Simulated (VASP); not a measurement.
# Cd3Pd (Pm-3m) in VASP: a series of runs, part 2 of 3

VASP 6.6.1. The steps go on from the part before.

### Step 4. Single point, PBEsol+D4

This run uses another cell than the first one, of 19.01 Å³/atom.

File INCAR:

```
SYSTEM = Cd3Pd
ALGO     = Normal         ! electronic algorithm
EDIFF    = 1E-7           ! SCF threshold, eV
ENCUT    = 520            ! plane-wave cutoff, eV
GGA      = PS             ! functional
ISIF     = 2              ! what is computed and relaxed
ISMEAR   = 1              ! smearing method
IVDW     = 13             ! dispersion correction
LASPH    = .TRUE.         ! aspherical terms in the spheres
LCHARG   = .FALSE.        ! write CHGCAR
LREAL    = .FALSE.        ! projectors in reciprocal space
LWAVE    = .FALSE.        ! write WAVECAR
NBANDS   = 31             ! bands
NELM     = 60             ! most SCF steps
PREC     = Accurate       ! precision mode
SIGMA    = 0.1            ! smearing width, eV
```

File KPOINTS:

```
k-points
0
G
  6 6 6
  0 0 0
```

File POSCAR:

```
Cd3Pd
1.0
    4.2363505341      0.0000000000      0.0000000000
    0.0000000000      4.2363505341      0.0000000000
    0.0000000000      0.0000000000      4.2363505341
Cd Pd
3 1
Direct
    0.0000000000      0.5000000000      0.5000000000
    0.5000000000      0.0000000000      0.5000000000
    0.5000000000      0.5000000000      0.0000000000
    0.0000000000      0.0000000000      0.0000000000
```

Potentials or basis: VASP PAW PBE potentials, release 64 (Cd, Pd).

Run with:

```console
> cat potpaw_PBE.64/Cd/POTCAR potpaw_PBE.64/Pd/POTCAR > POTCAR
> mpirun -np 1 vasp_std > vasp.out
```

OUTCAR:

```text
SYSTEM = Cd3Pd
   EDIFF = 1E-7
   ENCUT = 520
   GGA = PS
   ISIF = 2
   ISMEAR = 1
   IVDW = 13
   LASPH = .TRUE.
   LREAL = .FALSE.
   NELM = 60
   PREC = Accurate

 ion  position               nearest neighbor table
   1  0.000  0.500  0.500-   2 3.00   3 3.00   4 3.00   3 3.00   4 3.00   2 3.00   4 3.00   4 3.00
                             2 3.00   3 3.00   3 3.00   2 3.00
   2  0.500  0.000  0.500-   1 3.00   3 3.00   4 3.00   3 3.00   4 3.00   1 3.00   3 3.00   3 3.00
                             1 3.00   4 3.00   4 3.00   1 3.00
   3  0.500  0.500  0.000-   1 3.00   2 3.00   4 3.00   1 3.00   2 3.00   2 3.00   4 3.00   2 3.00
                             1 3.00   4 3.00   1 3.00   4 3.00
   4  0.000  0.000  0.000-   1 3.00   2 3.00   3 3.00   1 3.00   2 3.00   1 3.00   3 3.00   1 3.00
                             2 3.00   3 3.00   2 3.00   3 3.00

  LATTYP: Found a simple cubic cell.
 ALAT       =     4.2363505341

  Lattice vectors:

 A1 = (   4.2363505341,   0.0000000000,   0.0000000000)
 A2 = (   0.0000000000,   4.2363505341,   0.0000000000)
 A3 = (   0.0000000000,   0.0000000000,   4.2363505341)

Analysis of symmetry for initial positions (statically):
=====================================================================
 Subroutine PRICEL returns:
 Original cell was already a primitive cell.

 Routine SETGRP: Setting up the symmetry group for a
 simple cubic supercell.

 Subroutine GETGRP returns: Found 48 space group operations
 (whereof 48 operations were pure point group operations)
 out of a pool of 48 trial point group operations.

The static configuration has the point symmetry O_h .

Analysis of symmetry for dynamics (positions and initial velocities):
=====================================================================
 Subroutine PRICEL returns:
 Original cell was already a primitive cell.

 Routine SETGRP: Setting up the symmetry group for a
 simple cubic supercell.

 Subroutine GETGRP returns: Found 48 space group operations
 (whereof 48 operations were pure point group operations)
 out of a pool of 48 trial point group operations.

The dynamic configuration has the point symmetry O_h .

 Subroutine INISYM returns: Found 48 space group operations
 (whereof 48 operations are pure point group operations),
 and found     1 'primitive' translations

----------------------------------------------------------------------------------------

                                     Primitive cell

  volume of cell :      76.0284

  direct lattice vectors                    reciprocal lattice vectors
     4.236350534  0.000000000  0.000000000     0.236052232  0.000000000  0.000000000
     0.000000000  4.236350534  0.000000000     0.000000000  0.236052232  0.000000000
     0.000000000  0.000000000  4.236350534     0.000000000  0.000000000  0.236052232

  length of vectors
     4.236350534  4.236350534  4.236350534     0.236052232  0.236052232  0.236052232

  position of ions in fractional coordinates (direct lattice)
     0.000000000  0.500000000  0.500000000
     0.500000000  0.000000000  0.500000000
     0.500000000  0.500000000  0.000000000
     0.000000000  0.000000000  0.000000000

  ion indices of the primitive-cell ions
   primitive index   ion index
                 1           1
                 2           2
                 3           3
                 4           4

----------------------------------------------------------------------------------------

 KPOINTS: k-points
[... 28 lines left out ...]
  0.500000  0.000000  0.000000      3.000000
  0.166667  0.166667  0.000000     12.000000
  0.333333  0.166667  0.000000     24.000000
[... 12 lines left out ...]
  0.500000  0.500000  0.333333      6.000000
  0.500000  0.500000  0.500000      1.000000
   k-points           NKPTS =     20   k-points in BZ     NKDIM =     20   number of bands    NBANDS=     31
   number of dos      NEDOS =    301   number of ions     NIONS =      4
   total plane-waves  NPLWV =  32768
   dimension x,y,z NGX =    32 NGY =   32 NGZ =   32
   dimension x,y,z NGXF=    64 NGYF=   64 NGZF=   64
   ions per type =               3   1
   NGX,Y,Z   is equivalent  to a cutoff of  12.56, 12.56, 12.56 a.u.
   NGXF,Y,Z  is equivalent  to a cutoff of  25.12, 25.12, 25.12 a.u.
 SYSTEM =  Cd3Pd
   PREC   = accura    normal or accurate (medium, high low for compatibility)
   ISTART =      0    job   : 0-new  1-cont  2-samecut
   ICHARG =      2    charge: 1-file 2-atom 10-const
   ISPIN  =      1    spin polarized calculation?
   LNONCOLLINEAR =      F non collinear calculations
   LSORBIT =      F    spin-orbit coupling
   LASPH  =      T    aspherical Exc in radial PAW
   ENCUT  =  520.0 eV  38.22 Ry    6.18 a.u.   7.88  7.88  7.88*2*pi/ulx,y,z
   NELM   =     60;   NELMIN=  2; NELMDL= -5     # of ELM steps
   EDIFF  = 0.1E-06   stopping-criterion for ELM
   LREAL  =      F    real-space projection
   EDIFFG = 0.1E-05   stopping-criterion for IOM
   NSW    =      0    number of steps for IOM
   IBRION =     -1    ionic relax: 0-MD 1-quasi-New 2-CG
   NFREE  =      0    steps in history (QN), initial steepest desc. (CG)
   ISIF   =      2    stress and relaxation
   ISYM   =      2    0-nonsym 1-usesym 2-fastsym
   POTIM  = 0.5000    time-step for ionic-motion
   TEBEG  =    0.0;   TEEND  =   0.0 temperature during run
   PSTRESS=    0.0 pullay stress
   NELECT =      46.0000    total number of electrons
   NUPDOWN=      -1.0000    fix difference up-down
   EMIN   =  10.00;   EMAX   =-10.00  energy-range for DOS
   EFERMI =   0.00;   METHOD = LEGACY
   ISMEAR =     1;   SIGMA  =   0.10  broadening in eV -4-tet -1-fermi 0-gaus
   EFERMI_NEDOS =   21; number of points for ismear=-14 and -15
   IALGO  =     38    algorithm
   IMIX   =      4    mixing-type and parameters
     AMIX     =   0.40;   BMIX     =  1.00
     AMIX_MAG =   1.60;   BMIX_MAG =  1.00
  volume/ion in A,a.u.               =      19.01       128.27
  Fermi-wavevector in a.u.,A,eV,Ry     =   1.384636  2.616582 26.085311  1.917216
  Thomas-Fermi vector in A             =   2.509121
   LORBIT       =      0    0 simple, 1 ext, 2 COOP (PROOUT), +10 PAW based schemes
   GGA     = PS    functional components
   LHFCALC =     F    Hartree Fock is set to
   AEXX    =    0.0000 exact exchange contribution
   IVDW    =    13    specifies the selected vdW correction
   LEPSILON=     F    determine dielectric tensor
   LRPA    =     F    only Hartree local field effects (RPA)
 non-spin polarized calculation
 Methfessel and Paxton  Order N= 1 SIGMA  =   0.10
  energy-cutoff  :      520.00
  volume of cell :       76.03
 maximum number of plane-waves:      2103
 NGX is ok and might be reduce to    32
   NGX = 15   NGY = 15   NGZ = 15

 number of electron      46.0000020 magnetization

 Free energy of the ion-electron system (eV)
  ---------------------------------------------------
  ext. energy  EPLUGINS =         0.00000000
  ---------------------------------------------------
  free energy    TOTEN  =       -10.45951691 eV

  energy without entropy =      -10.45725268  energy(sigma->0) =      -10.45876216

 E-fermi :   4.3271     XC(G=0): -11.8979

 val. band max:        4.0820800548   @ k =   0.0000   0.0000   0.0000
 cond. band min:       4.3582532809   @ k =   0.3333   0.1667   0.0000
 fundamental gap:      0.2761732260
 Fermi energy:         4.3271004527

 k-point     1 :       0.0000    0.0000    0.0000
  band No.  band energies     occupation
      1      -5.7444      2.00000
      2      -5.4702      2.00000
      3      -5.4702      2.00000
      4      -5.4702      2.00000
      5      -5.1317      2.00000
      6      -5.1317      2.00000
[... 669 lines left out ...]
     30      18.3644      0.00000
     31      18.3644      0.00000

------------------------ aborting loop because EDIFF is reached ----------------------------------------

  DFT-D4 for vdW energy calculation

  Edisp (eV):   -1.02619

  FORCE on cell =-STRESS in cart. coord.  units (eV):
  Direction    XX          YY          ZZ          XY          YZ          ZX
  --------------------------------------------------------------------------------------
  -------------------------------------------------------------------------------------
  Total      -3.07430    -3.07430    -3.07430     0.00000     0.00000    -0.00000
  in kB     -64.78604   -64.78604   -64.78604     0.00000     0.00000    -0.00000
  external pressure =      -64.79 kB  Pullay stress =        0.00 kB

 VOLUME and BASIS-vectors are now :
 -----------------------------------------------------------------------------
  energy-cutoff  :      520.00
  volume of cell :       76.03
      direct lattice vectors                 reciprocal lattice vectors
     4.236350534  0.000000000  0.000000000     0.236052232  0.000000000  0.000000000
     0.000000000  4.236350534  0.000000000     0.000000000  0.236052232  0.000000000
     0.000000000  0.000000000  4.236350534     0.000000000  0.000000000  0.236052232

 POSITION                                       TOTAL-FORCE (eV/Angst)
 -----------------------------------------------------------------------------------
      0.00000      2.11818      2.11818         0.000000      0.000000      0.000000
      2.11818      0.00000      2.11818         0.000000      0.000000      0.000000
      2.11818      2.11818      0.00000         0.000000      0.000000      0.000000
      0.00000      0.00000      0.00000         0.000000      0.000000      0.000000
 -----------------------------------------------------------------------------------
    total drift:                                0.000000     -0.000000     -0.000000

  FREE ENERGIE OF THE ION-ELECTRON SYSTEM (eV)
  ---------------------------------------------------
  free  energy   TOTEN  =       -11.4857028960 eV

  energy  without entropy=      -11.4834386616  energy(sigma->0) =      -11.48494815
```

Run time: 57 s. Hardware: 1 thread of AMD EPYC 7R13, shared host; peak memory 0.17 GiB.

What came out:

| Quantity | Value |
| --- | --- |
| Free energy | -11.4857 eV |
| Pressure | -6.5 GPa |
| Band gap on the k mesh | zero (bands 23 and 24 overlap by 4.83 eV) |
| Dispersion energy per atom | -0.257 eV |

Levels at points of the mesh, in eV from the Fermi level:
```
           k point  band 20  band 21  band 22  band 23  band 24  band 25  band 26  band 27
(0.00, 0.00, 0.00)    -2.15    -2.15    -0.25    -0.25    -0.25     3.42     3.42     4.00
(0.50, 0.00, 0.00)    -2.84    -2.18    -2.18     3.13     3.35     3.35     3.59     3.59
(0.50, 0.50, 0.00)    -2.74    -2.74    -2.25    -1.29    -1.14     5.33     5.88     6.22
(0.50, 0.50, 0.50)    -2.08    -2.08    -1.70    -1.70    -1.70     0.82     0.82     0.82
```

Caveat: the cell stands under tension; the PAW data sets were made with another functional, which shifts forces and pressure a little.

(Part 2 of 3 ends here.)
